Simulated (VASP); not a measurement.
# Ta2Mo3 in VASP: further runs

Aim: see how the results for Ta2Mo3 move with the level of theory and the settings. Levels: PBE, revPBE+D3. Tasks: work function, band structure.

Everything below comes from runs of VASP 6.6.1. Logs are shortened: lines on timing, memory, paths and dates and some standing lists are left out, and cuts for length are marked.

### Step 1. The undisturbed slab

The cell holds a slab with vacuum, 5 atoms: a = 2.831 Å, b = 2.831 Å, c = 23.920 Å, α = 90.00°, β = 90.00°, γ = 110.71°.

### Step 2. Work function, PBE (the (0 0 1) slab of TaMo, cut from the database cell, not relaxed)

Contents of INCAR:

```
ALGO = Normal ; DIPOL = 0.5 0.5 0.500
EDIFF = 1E-7 ; ENCUT = 520
GGA = PE ; IDIPOL = 3
ISIF = 2 ; ISMEAR = 0
LASPH = T ; LCHARG = T
LDIPOL = T ; LELF = T
LREAL = F ; LVACPOTAV = T
LVHAR = T ; LWAVE = F
NELM = 100 ; PREC = Accurate
SIGMA = 0.05
```

Contents of KPOINTS:

```
k-points
0
Gamma
  10 10 1
```

Contents of POSCAR:

```
Ta2Mo3
1.0
    2.8314752416      0.0000000000      0.0000000000
   -1.0012210033      2.6485483848      0.0000000000
    0.0000000000      0.0000000000     23.9199779266
Mo Ta
3 2
Direct
    0.0000000000      0.0000000000      0.3135454398
    0.0000000000      0.0000000000      0.5000000000
    0.0000000000      0.0000000000      0.6864545602
    0.5000000000      0.5000000000      0.4067727199
    0.5000000000      0.5000000000      0.5932272801
```

Potentials or basis: VASP PAW PBE potentials, release 64 (Mo_sv, Ta_pv).

The run is started by

```bash
cat potpaw_PBE.64/Mo_sv/POTCAR potpaw_PBE.64/Ta_pv/POTCAR > POTCAR
mpirun -np 1 vasp_std > vasp.out
```

OUTCAR:

```text
EDIFF = 1E-7
   ENCUT = 520
   GGA = PE
   ISIF = 2
   ISMEAR = 0
   LASPH = T
   LREAL = F
   NELM = 100
   PREC = Accurate

 ion  position               nearest neighbor table
   1  0.000  0.000  0.314-   4 2.75   4 2.75   4 3.22   4 3.22
   2  0.000  0.000  0.500-   4 2.75   5 2.75   4 2.75   5 2.75   4 3.22   5 3.22   4 3.22   5 3.22

   3  0.000  0.000  0.686-   5 2.75   5 2.75   5 3.22   5 3.22
   4  0.500  0.500  0.407-   1 2.75   1 2.75   2 2.75   2 2.75   1 3.22   1 3.22   2 3.22   2 3.22

   5  0.500  0.500  0.593-   3 2.75   3 2.75   2 2.75   2 2.75   3 3.22   3 3.22   2 3.22   2 3.22

  LATTYP: Found a base centered orthorhombic cell.
 ALAT       =     3.2194159600
 B/A-ratio  =     1.4470931575
 C/A-ratio  =     7.4299122027

  Lattice vectors:

 A1 = (   2.8314752416,   0.0000000000,   0.0000000000)
 A2 = (  -1.0012210033,   2.6485483848,   0.0000000000)
 A3 = (   0.0000000000,   0.0000000000,  23.9199779266)

Analysis of symmetry for initial positions (statically):
=====================================================================
 Subroutine PRICEL returns:
 Original cell was already a primitive cell.

 Routine SETGRP: Setting up the symmetry group for a
 base centered orthorhombic supercell.

 Subroutine GETGRP returns: Found  8 space group operations
 (whereof  8 operations were pure point group operations)
 out of a pool of  8 trial point group operations.

The static configuration has the point symmetry D_2h.

Analysis of symmetry for dynamics (positions and initial velocities):
=====================================================================
 Subroutine PRICEL returns:
 Original cell was already a primitive cell.

 Routine SETGRP: Setting up the symmetry group for a
 base centered orthorhombic supercell.

 Subroutine GETGRP returns: Found  8 space group operations
 (whereof  8 operations were pure point group operations)
 out of a pool of  8 trial point group operations.

The dynamic configuration has the point symmetry D_2h.

 Subroutine INISYM returns: Found  8 space group operations
 (whereof  8 operations are pure point group operations),
 and found     1 'primitive' translations

----------------------------------------------------------------------------------------

                                     Primitive cell

  volume of cell :     179.3831

  direct lattice vectors                    reciprocal lattice vectors
     2.831475242  0.000000000  0.000000000     0.353172786  0.133508609  0.000000000
    -1.001221003  2.648548385  0.000000000     0.000000000  0.377565313  0.000000000
     0.000000000  0.000000000 23.919977927     0.000000000  0.000000000  0.041806059

  length of vectors
     2.831475242  2.831475242 23.919977927     0.377565313  0.377565313  0.041806059

  position of ions in fractional coordinates (direct lattice)
     0.000000000  0.000000000  0.313545440
     0.000000000  0.000000000  0.500000000
     0.000000000  0.000000000  0.686454560
     0.500000000  0.500000000  0.406772720
     0.500000000  0.500000000  0.593227280

  ion indices of the primitive-cell ions
   primitive index   ion index
                 1           1
                 2           2
                 3           3
                 4           4
                 5           5

----------------------------------------------------------------------------------------

 KPOINTS: k-points

Automatic generation of k-mesh.
 Grid dimensions read from file:
 generate k-points for:   10   10    1

 Generating k-lattice:

  Cartesian coordinates                     Fractional coordinates (reciprocal lattice)
     0.035317279  0.013350861  0.000000000     0.100000000  0.000000000  0.000000000
     0.000000000  0.037756531  0.000000000     0.000000000  0.100000000  0.000000000
     0.000000000  0.000000000  0.041806059     0.000000000  0.000000000  1.000000000

  Length of vectors
     0.037756531  0.037756531  0.041806059

  Shift w.r.t. Gamma in fractional coordinates (k-lattice)
     0.000000000  0.000000000  0.000000000

 Subroutine IBZKPT returns following result:
 ===========================================

 Found     31 irreducible k-points:

 Following reciprocal coordinates:
            Coordinates               Weight
  0.000000  0.000000  0.000000      1.000000
  0.100000  0.000000  0.000000      4.000000
  0.200000  0.000000  0.000000      4.000000
  0.300000  0.000000  0.000000      4.000000
  0.400000  0.000000  0.000000      4.000000
  0.500000  0.000000  0.000000      2.000000
[... 16 lines left out ...]
  0.300000  0.300000  0.000000      2.000000
  0.400000  0.300000  0.000000      4.000000
 [... further k-points ...]
   k-points           NKPTS =     31   k-points in BZ     NKDIM =     31   number of bands    NBANDS=     38
   number of dos      NEDOS =    301   number of ions     NIONS =      5
   total plane-waves  NPLWV = 103680
   dimension x,y,z NGX =    24 NGY =   24 NGZ =  180
   dimension x,y,z NGXF=    48 NGYF=   48 NGZF=  360
   ions per type =               3   2
   NGX,Y,Z   is equivalent  to a cutoff of  14.09, 14.09, 12.51 a.u.
   NGXF,Y,Z  is equivalent  to a cutoff of  28.18, 28.18, 25.02 a.u.
 SYSTEM =  unknown system
   PREC   = accura    normal or accurate (medium, high low for compatibility)
   ISTART =      0    job   : 0-new  1-cont  2-samecut
   ICHARG =      2    charge: 1-file 2-atom 10-const
   ISPIN  =      1    spin polarized calculation?
   LNONCOLLINEAR =      F non collinear calculations
   LSORBIT =      F    spin-orbit coupling
   LASPH  =      T    aspherical Exc in radial PAW
   ENCUT  =  520.0 eV  38.22 Ry    6.18 a.u.   5.26  5.26 44.48*2*pi/ulx,y,z
   NELM   =    100;   NELMIN=  2; NELMDL= -5     # of ELM steps
   EDIFF  = 0.1E-06   stopping-criterion for ELM
   LREAL  =      F    real-space projection
   EDIFFG = 0.1E-05   stopping-criterion for IOM
   NSW    =      0    number of steps for IOM
   IBRION =     -1    ionic relax: 0-MD 1-quasi-New 2-CG
   NFREE  =      0    steps in history (QN), initial steepest desc. (CG)
   ISIF   =      2    stress and relaxation
   ISYM   =      2    0-nonsym 1-usesym 2-fastsym
   POTIM  = 0.5000    time-step for ionic-motion
   TEBEG  =    0.0;   TEEND  =   0.0 temperature during run
   PSTRESS=    0.0 pullay stress
   NELECT =      64.0000    total number of electrons
   NUPDOWN=      -1.0000    fix difference up-down
   EMIN   =  10.00;   EMAX   =-10.00  energy-range for DOS
   EFERMI =   0.00;   METHOD = LEGACY
   ISMEAR =     0;   SIGMA  =   0.05  broadening in eV -4-tet -1-fermi 0-gaus
   EFERMI_NEDOS =   21; number of points for ismear=-14 and -15
   IALGO  =     38    algorithm
   IMIX   =      4    mixing-type and parameters
     AMIX     =   0.40;   BMIX     =  1.00
     AMIX_MAG =   1.60;   BMIX_MAG =  1.00
  volume/ion in A,a.u.               =      35.88       242.11
  Fermi-wavevector in a.u.,A,eV,Ry     =   1.161113  2.194185 18.343136  1.348182
  Thomas-Fermi vector in A             =   2.297688
   LORBIT       =      0    0 simple, 1 ext, 2 COOP (PROOUT), +10 PAW based schemes
   GGA     = PE    functional components
   LHFCALC =     F    Hartree Fock is set to
   AEXX    =    0.0000 exact exchange contribution
   IVDW    =     0    specifies the selected vdW correction
   LEPSILON=     F    determine dielectric tensor
   LRPA    =     F    only Hartree local field effects (RPA)
 non-spin polarized calculation
 Gauss-broadening in eV      SIGMA  =   0.05
  energy-cutoff  :      520.00
  volume of cell :      179.38
 maximum number of plane-waves:      4864
 NGX is ok and might be reduce to    24
   NGX = 11   NGY = 11   NGZ = 89

 number of electron      64.0000011 magnetization

 dipolmoment           0.000000      0.000000     -0.000000 electrons x Angstroem

 Free energy of the ion-electron system (eV)
  ---------------------------------------------------
  ext. energy  EPLUGINS =         0.00000000
  ---------------------------------------------------
  free energy    TOTEN  =       -54.24764692 eV

  energy without entropy =      -54.24046309  energy(sigma->0) =      -54.24405501

 E-fermi :   1.9833     XC(G=0):  -6.9331

 val. band max:        1.9791299370   @ k =   0.5000   0.5000   0.0000
 cond. band min:       1.9846892689   @ k =   0.4000   0.0000   0.0000
 fundamental gap:      0.0055593319
 Fermi energy:         1.9833388974

 k-point     1 :       0.0000    0.0000    0.0000
  band No.  band energies     occupation
      1     -58.7379      2.00000
      2     -58.7379      2.00000
      3     -58.5295      2.00000
      4     -33.0824      2.00000
      5     -33.0133      2.00000
      6     -32.7891      2.00000
[... 30 lines left out ...]
     37       3.4327      0.00000
     38       3.5166      0.00000

 k-point     2 :       0.1000    0.0000    0.0000
  band No.  band energies     occupation
      1     -58.7297      2.00000
      2     -58.7297      2.00000
      3     -58.5211      2.00000
      4     -33.0571      2.00000
      5     -33.0026      2.00000
      6     -32.7932      2.00000
[... 30 lines left out ...]
     37       3.2553      0.00000
     38       3.3884      0.00000

 k-point     3 :       0.2000    0.0000    0.0000
  band No.  band energies     occupation
      1     -58.7081      2.00000
      2     -58.7081      2.00000
      3     -58.4990      2.00000
      4     -32.9936      2.00000
      5     -32.9778      2.00000
      6     -32.8127      2.00000
[... 30 lines left out ...]
     37       3.4514      0.00000
[... 781 lines left out ...]
 k-point    23 :       0.3000    0.3000    0.0000
  band No.  band energies     occupation
      1     -58.6301      2.00000
      2     -58.6301      2.00000
      3     -58.4195      2.00000
      4     -32.9156      2.00000
      5     -32.9070      2.00000
      6     -32.8740      2.00000
[... 30 lines left out ...]
     37       4.3716      0.00000
     38       4.5780      0.00000

 k-point    24 :       0.4000    0.3000    0.0000
  band No.  band energies     occupation
      1     -58.6157      2.00000
      2     -58.6157      2.00000
      3     -58.4049      2.00000
      4     -33.0041      2.00000
      5     -33.0028      2.00000
      6     -32.9089      2.00000
[... 30 lines left out ...]
     37       4.4765      0.00000
     38       5.0116      0.00000

 [... further k-points ...]

------------------------ aborting loop because EDIFF is reached ----------------------------------------

  FORCE on cell =-STRESS in cart. coord.  units (eV):
  Direction    XX          YY          ZZ          XY          YZ          ZX
  --------------------------------------------------------------------------------------
  -------------------------------------------------------------------------------------
  Total       -4.3974582     -4.0793944     -1.4310854      0.4206901      0.0000000      0.0000000
  in kB      -39.2763254    -36.4355072    -12.7818784      3.7574344      0.0000000      0.0000000
  external PRESSURE =     -29.4979037 kB  Pullay stress =       0.0000000 kB

 VOLUME and BASIS-vectors are now :
 -----------------------------------------------------------------------------
  energy-cutoff  :      520.00
  volume of cell :      179.38
      direct lattice vectors                 reciprocal lattice vectors
     2.831475242  0.000000000  0.000000000     0.353172786  0.133508609  0.000000000
    -1.001221003  2.648548385  0.000000000     0.000000000  0.377565313  0.000000000
     0.000000000  0.000000000 23.919977927     0.000000000  0.000000000  0.041806059

 POSITION                                       TOTAL-FORCE (eV/Angst)
 -----------------------------------------------------------------------------------
      0.00000      0.00000      7.50000         0.000000      0.000000      0.464014
      0.00000      0.00000     11.95999         0.000000      0.000000      0.000000
      0.00000      0.00000     16.41998         0.000000     -0.000000     -0.464014
      0.91513      1.32427      9.72999        -0.000000     -0.000000     -0.613103
      0.91513      1.32427     14.18998        -0.000000      0.000000      0.613103
 -----------------------------------------------------------------------------------
    total drift:                                0.000000      0.000000      0.000000

  FREE ENERGIE OF THE ION-ELECTRON SYSTEM (eV)
  ---------------------------------------------------
  free  energy   TOTEN  =       -54.2476469244 eV

  energy  without entropy=      -54.2404630920  energy(sigma->0) =      -54.24405501

 vacuum level on the upper side and lower side of the slab         6.502         6.502
```

Run time: 3.5 min. Hardware: 1 thread of Intel Xeon 6975P-C (Granite Rapids), shared host; peak memory 0.41 GiB.

What came out:

```yaml
Free_energy: -54.2476 eV
Largest_force: 0.613 eV/Å
Band_gap_on_the_k_mesh: none (metal or under the smearing width)
Work_function_of_the_upper_face: 4.52 eV
Work_function_of_the_lower_face: 4.52 eV
```

Forces on the atoms (eV/Å):
```
Mo   0.000  0.000  0.464
Mo   0.000  0.000  0.000
Mo   0.000  0.000 -0.464
Ta   0.000  0.000 -0.613
Ta   0.000  0.000  0.613
```

Levels at points of the mesh, in eV from the Fermi level:
```
           k point  band 30  band 31  band 32  band 33  band 34  band 35
(0.00, 0.00, 0.00)    -0.29    -0.25     0.10     0.10     0.62     0.65
(0.50, 0.00, 0.00)    -0.14     0.39     1.15     1.57     1.85     1.99
(0.50, 0.50, 0.00)     0.00     0.77     1.39     1.47     2.31     2.50
```

(Continued in part 2 of 2.)
